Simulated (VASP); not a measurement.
# LuBi (P1) in VASP: notebook, part 2 of 2

VASP 6.6.1. The steps go on from the part before.

**3. Single point, r2SCAN**

The input, POSCAR:

```
LuBi
1.0
   -0.1722000000      3.1823000000      3.0873100000
    3.0083000000     -0.0838600000      2.9989700000
    2.9937300000      3.0794000000     -0.0692900000
Lu Bi
1 1
Direct
    0.4828179293      0.5041267186      0.5092928004
    0.9655700000      0.9856500000      0.0032700000
```

The input, INCAR.step1:

```
ALGO = Normal
EDIFF = 1E-4
ENCUT = 520
GGA = PE
ISMEAR = 0
LASPH = T
LCHARG = F
LREAL = F
LWAVE = T
NBANDS = 27
NELM = 60
PREC = Accurate
SIGMA = 0.1
```

The input, INCAR.step2:

```
ALGO = Normal
EDIFF = 1E-7
ENCUT = 520
ISIF = 2
ISMEAR = 0
ISTART = 1
LASPH = T
LCHARG = T
LELF = T
LMIXTAU = T
LREAL = F
LVHAR = T
LWAVE = F
METAGGA = R2SCAN
NBANDS = 27
NELM = 60
PREC = Accurate
SIGMA = 0.1
```

The input, KPOINTS:

```
k-points
0
Gamma
  5 6 6
```

Potentials or basis: VASP PAW PBE potentials, release 64 (Lu, Bi_d).

Started as:

```console
$ cat potpaw_PBE.64/Lu/POTCAR potpaw_PBE.64/Bi_d/POTCAR > POTCAR
$ cp INCAR.step1 INCAR
$ mpirun -np 1 vasp_std > vasp.out
$ cp INCAR.step2 INCAR
$ mpirun -np 1 vasp_std > vasp.out
```

OUTCAR:

```text
EDIFF = 1E-7
   ENCUT = 520
   ISIF = 2
   ISMEAR = 0
   ISTART = 1
   LASPH = T
   LREAL = F
   METAGGA = R2SCAN
   NELM = 60
   PREC = Accurate

 ion  position               nearest neighbor table
   1  0.483  0.504  0.509-   2 2.97   2 3.03   2 3.11   2 3.16   2 3.19   2 3.25
   2  0.966  0.986  0.003-   1 2.97   1 3.03   1 3.11   1 3.16   1 3.19   1 3.25

  LATTYP: Found a triclinic cell.
 ALAT       =     7.6154872751
 B/A-ratio  =     0.5578913110
 C/A-ratio  =     0.5872103235
 COS(alpha) =     0.0034815781
 COS(beta)  =     0.3156695706
 COS(gamma) =     0.8538823548

  Lattice vectors:

 A1 = (  -6.1888000000,   3.3500200000,  -2.9106300000)
 A2 = (  -3.0083000000,   0.0838600000,  -2.9989700000)
 A3 = (  -3.1659300000,   0.1029000000,   3.1566000000)

Analysis of symmetry for initial positions (statically):
=====================================================================
 Subroutine PRICEL returns:
 Original cell was already a primitive cell.

 Routine SETGRP: Setting up the symmetry group for a
 triclinic supercell.

[... 163 lines left out ...]
  free energy    TOTEN  =       -98.32727081 eV

  energy without entropy =      -98.32546745  energy(sigma->0) =      -98.32636913

 E-fermi :   5.2835     XC(G=0): -11.0959

 val. band max:        5.2760271409   @ k =   0.0000   0.0000   0.0000
 cond. band min:       5.3092889275   @ k =  -0.0000   0.3333   0.3333
 fundamental gap:      0.0332617866
 Fermi energy:         5.2834897169

 k-point     1 :       0.0000    0.0000    0.0000
  band No.  band energies     occupation
      1     -53.7060      2.00000
      2     -23.7093      2.00000
      3     -23.6887      2.00000
      4     -23.6828      2.00000
      5     -17.6377      2.00000
      6     -17.6287      2.00000
[... 709 lines left out ...]
     26      11.7152      0.00000
     27      12.9139      0.00000

 [... further k-points ...]

------------------------ aborting loop because EDIFF is reached ----------------------------------------

  FORCE on cell =-STRESS in cart. coord.  units (eV):
  Direction    XX          YY          ZZ          XY          YZ          ZX
  --------------------------------------------------------------------------------------
  -------------------------------------------------------------------------------------
  Total        0.2457894     -0.8395311      0.6689648      0.6256583     -0.1250334      0.5118045
  in kB        6.5416267    -22.3439249     17.8043413     16.6517503     -3.3277358     13.6215571
  external PRESSURE =       0.6673477 kB  Pullay stress =       0.0000000 kB

 VOLUME and BASIS-vectors are now :
 -----------------------------------------------------------------------------
  energy-cutoff  :      520.00
  volume of cell :       60.20
      direct lattice vectors                 reciprocal lattice vectors
    -0.172200000  3.182300000  3.087310000    -0.153312286  0.152603535  0.158056494
     3.008300000 -0.083860000  2.998970000     0.161590630 -0.153335929  0.167066746
     2.993730000  3.079400000 -0.069290000     0.162835838  0.162859979 -0.158788389

 POSITION                                       TOTAL-FORCE (eV/Angst)
 -----------------------------------------------------------------------------------
      2.95811      3.06251      2.96718        -0.285398     -0.210563     -0.558096
      2.80865      3.00015      5.93672         0.285398      0.210563      0.558096
 -----------------------------------------------------------------------------------
    total drift:                                0.001116      0.003926     -0.033531

  FREE ENERGIE OF THE ION-ELECTRON SYSTEM (eV)
  ---------------------------------------------------
  free  energy   TOTEN  =       -98.3272708094 eV

  energy  without entropy=      -98.3254674467  energy(sigma->0) =      -98.32636913
```

Wall time 11 min (1 thread of Intel Xeon 8259CL, shared host); peak memory 0.31 GiB.

What came out:

| Item | Value |
| --- | --- |
| Free energy | -98.3273 eV |
| Pressure | 0.1 GPa |
| Largest force | 0.661 eV/Å |
| Band gap on the k mesh | zero (bands 20 and 21 overlap by 0.81 eV) |

Forces in eV/Å, atoms in the order of the input:
```
Lu  -0.285 -0.211 -0.558
Bi   0.285  0.211  0.558
```

Caveat: the PAW data sets were made with another functional, which shifts forces and pressure a little; spin-orbit coupling is left out, which moves the levels of the heavy elements.

**4. Single point, r2SCAN**

This run uses another cell than the first one, of 30.25 Å³/atom.

The input, POSCAR:

```
LuBi
1.0
   -0.1724865230      3.1875950181      3.0924469645
    3.0133055001     -0.0839995344      3.0039599759
    2.9987112571      3.0845238031     -0.0694052914
Lu Bi
1 1
Direct
    0.4858700000      0.5010600000      0.5125500000
    0.9655700000      0.9856500000      0.0032700000
```

The input, INCAR.step1:

```
SYSTEM = LuBi
PREC = Accurate
ENCUT = 520
ISMEAR = 0
SIGMA = 0.1
LREAL = .False.
LASPH = .True.
NELM = 60
NBANDS = 27
GGA = PE
ALGO = Normal
EDIFF = 1E-4
LWAVE = .True.
LCHARG = .False.
```

The input, INCAR.step2:

```
SYSTEM = LuBi
PREC = Accurate
ENCUT = 520
EDIFF = 1E-7
ISMEAR = 0
SIGMA = 0.1
LREAL = .False.
LASPH = .True.
NELM = 60
ALGO = Normal
ISIF = 2
LWAVE = .False.
LCHARG = .False.
METAGGA = R2SCAN
LMIXTAU = .True.
NBANDS = 27
ISTART = 1
```

The input, KPOINTS:

```
Automatic mesh
0
Gamma
  5 6 6
  0 0 0
```

Started as:

```console
$ cat potpaw_PBE.64/Lu/POTCAR potpaw_PBE.64/Bi_d/POTCAR > POTCAR
$ cp INCAR.step1 INCAR
$ mpirun -np 1 vasp_std > vasp.out
$ cp INCAR.step2 INCAR
$ mpirun -np 1 vasp_std > vasp.out
```

Run time: 11 min. Hardware: 1 thread of Intel Xeon 8259CL, shared host; peak memory 0.32 GiB.

Results (log left out):

```yaml
Free_energy: -98.3227 eV
Pressure: -0.2 GPa
Largest_force: 0.658 eV/Å
Band_gap_on_the_k_mesh: zero (bands 20 and 21 overlap by 0.75 eV)
```

Forces in eV/Å, atoms in the order of the input:
```
Lu  -0.275 -0.266 -0.536
Bi   0.275  0.266  0.536
```

Stress tensor (GPa, compression positive):
```
 0.32  1.61  1.33
 1.61 -2.28 -0.39
 1.33 -0.39  1.45
```

Levels at points of the mesh, in eV from the Fermi level:
```
           k point  band 18  band 19  band 20  band 21  band 22  band 23
(0.00, 0.00, 0.00)    -0.05     0.36     0.52     1.01     1.14     1.69
(0.00, 0.50, 0.00)    -5.23    -2.35    -1.90     2.39     2.84     3.03
(0.00, 0.00, 0.50)    -5.21    -2.41    -1.90     2.47     2.85     2.92
(0.00, 0.50, 0.50)    -3.76    -1.55    -1.38    -0.23     1.47     2.66
```

Caveat: the PAW data sets were made with another functional, which shifts forces and pressure a little; spin-orbit coupling is left out, which moves the levels of the heavy elements.

**5. Summary**

```csv
cell,gap on the mesh (eV),pressure (GPa),largest force (eV/Å)
"a = 4.437, b = 4.249, c = 4.295 Å, angles 62.1, 61.6, 63.3°, 2 atoms, atomic positions A",none,0.2,0.68
"a = 4.437, b = 4.249, c = 4.295 Å, angles 62.1, 61.6, 63.3°, 2 atoms, atomic positions B",none,0.1,0.66
"a = 4.445, b = 4.256, c = 4.302 Å, angles 62.1, 61.6, 63.3°, 2 atoms, atomic positions C",none,-0.2,0.66
```

Alike in all rows: task single point; level r2SCAN; potentials or basis VASP PAW PBE potentials, release 64 (Lu, Bi_d); no spin polarisation; k mesh 5 × 6 × 6; cutoff (eV) 520; smearing gaussian 0.1 eV.

Caveats: the PAW data sets were made with another functional, which shifts forces and pressure a little; spin-orbit coupling is left out, which moves the levels of the heavy elements.

Total energies depend on the potentials used, so only differences within one code and one set of settings carry meaning.
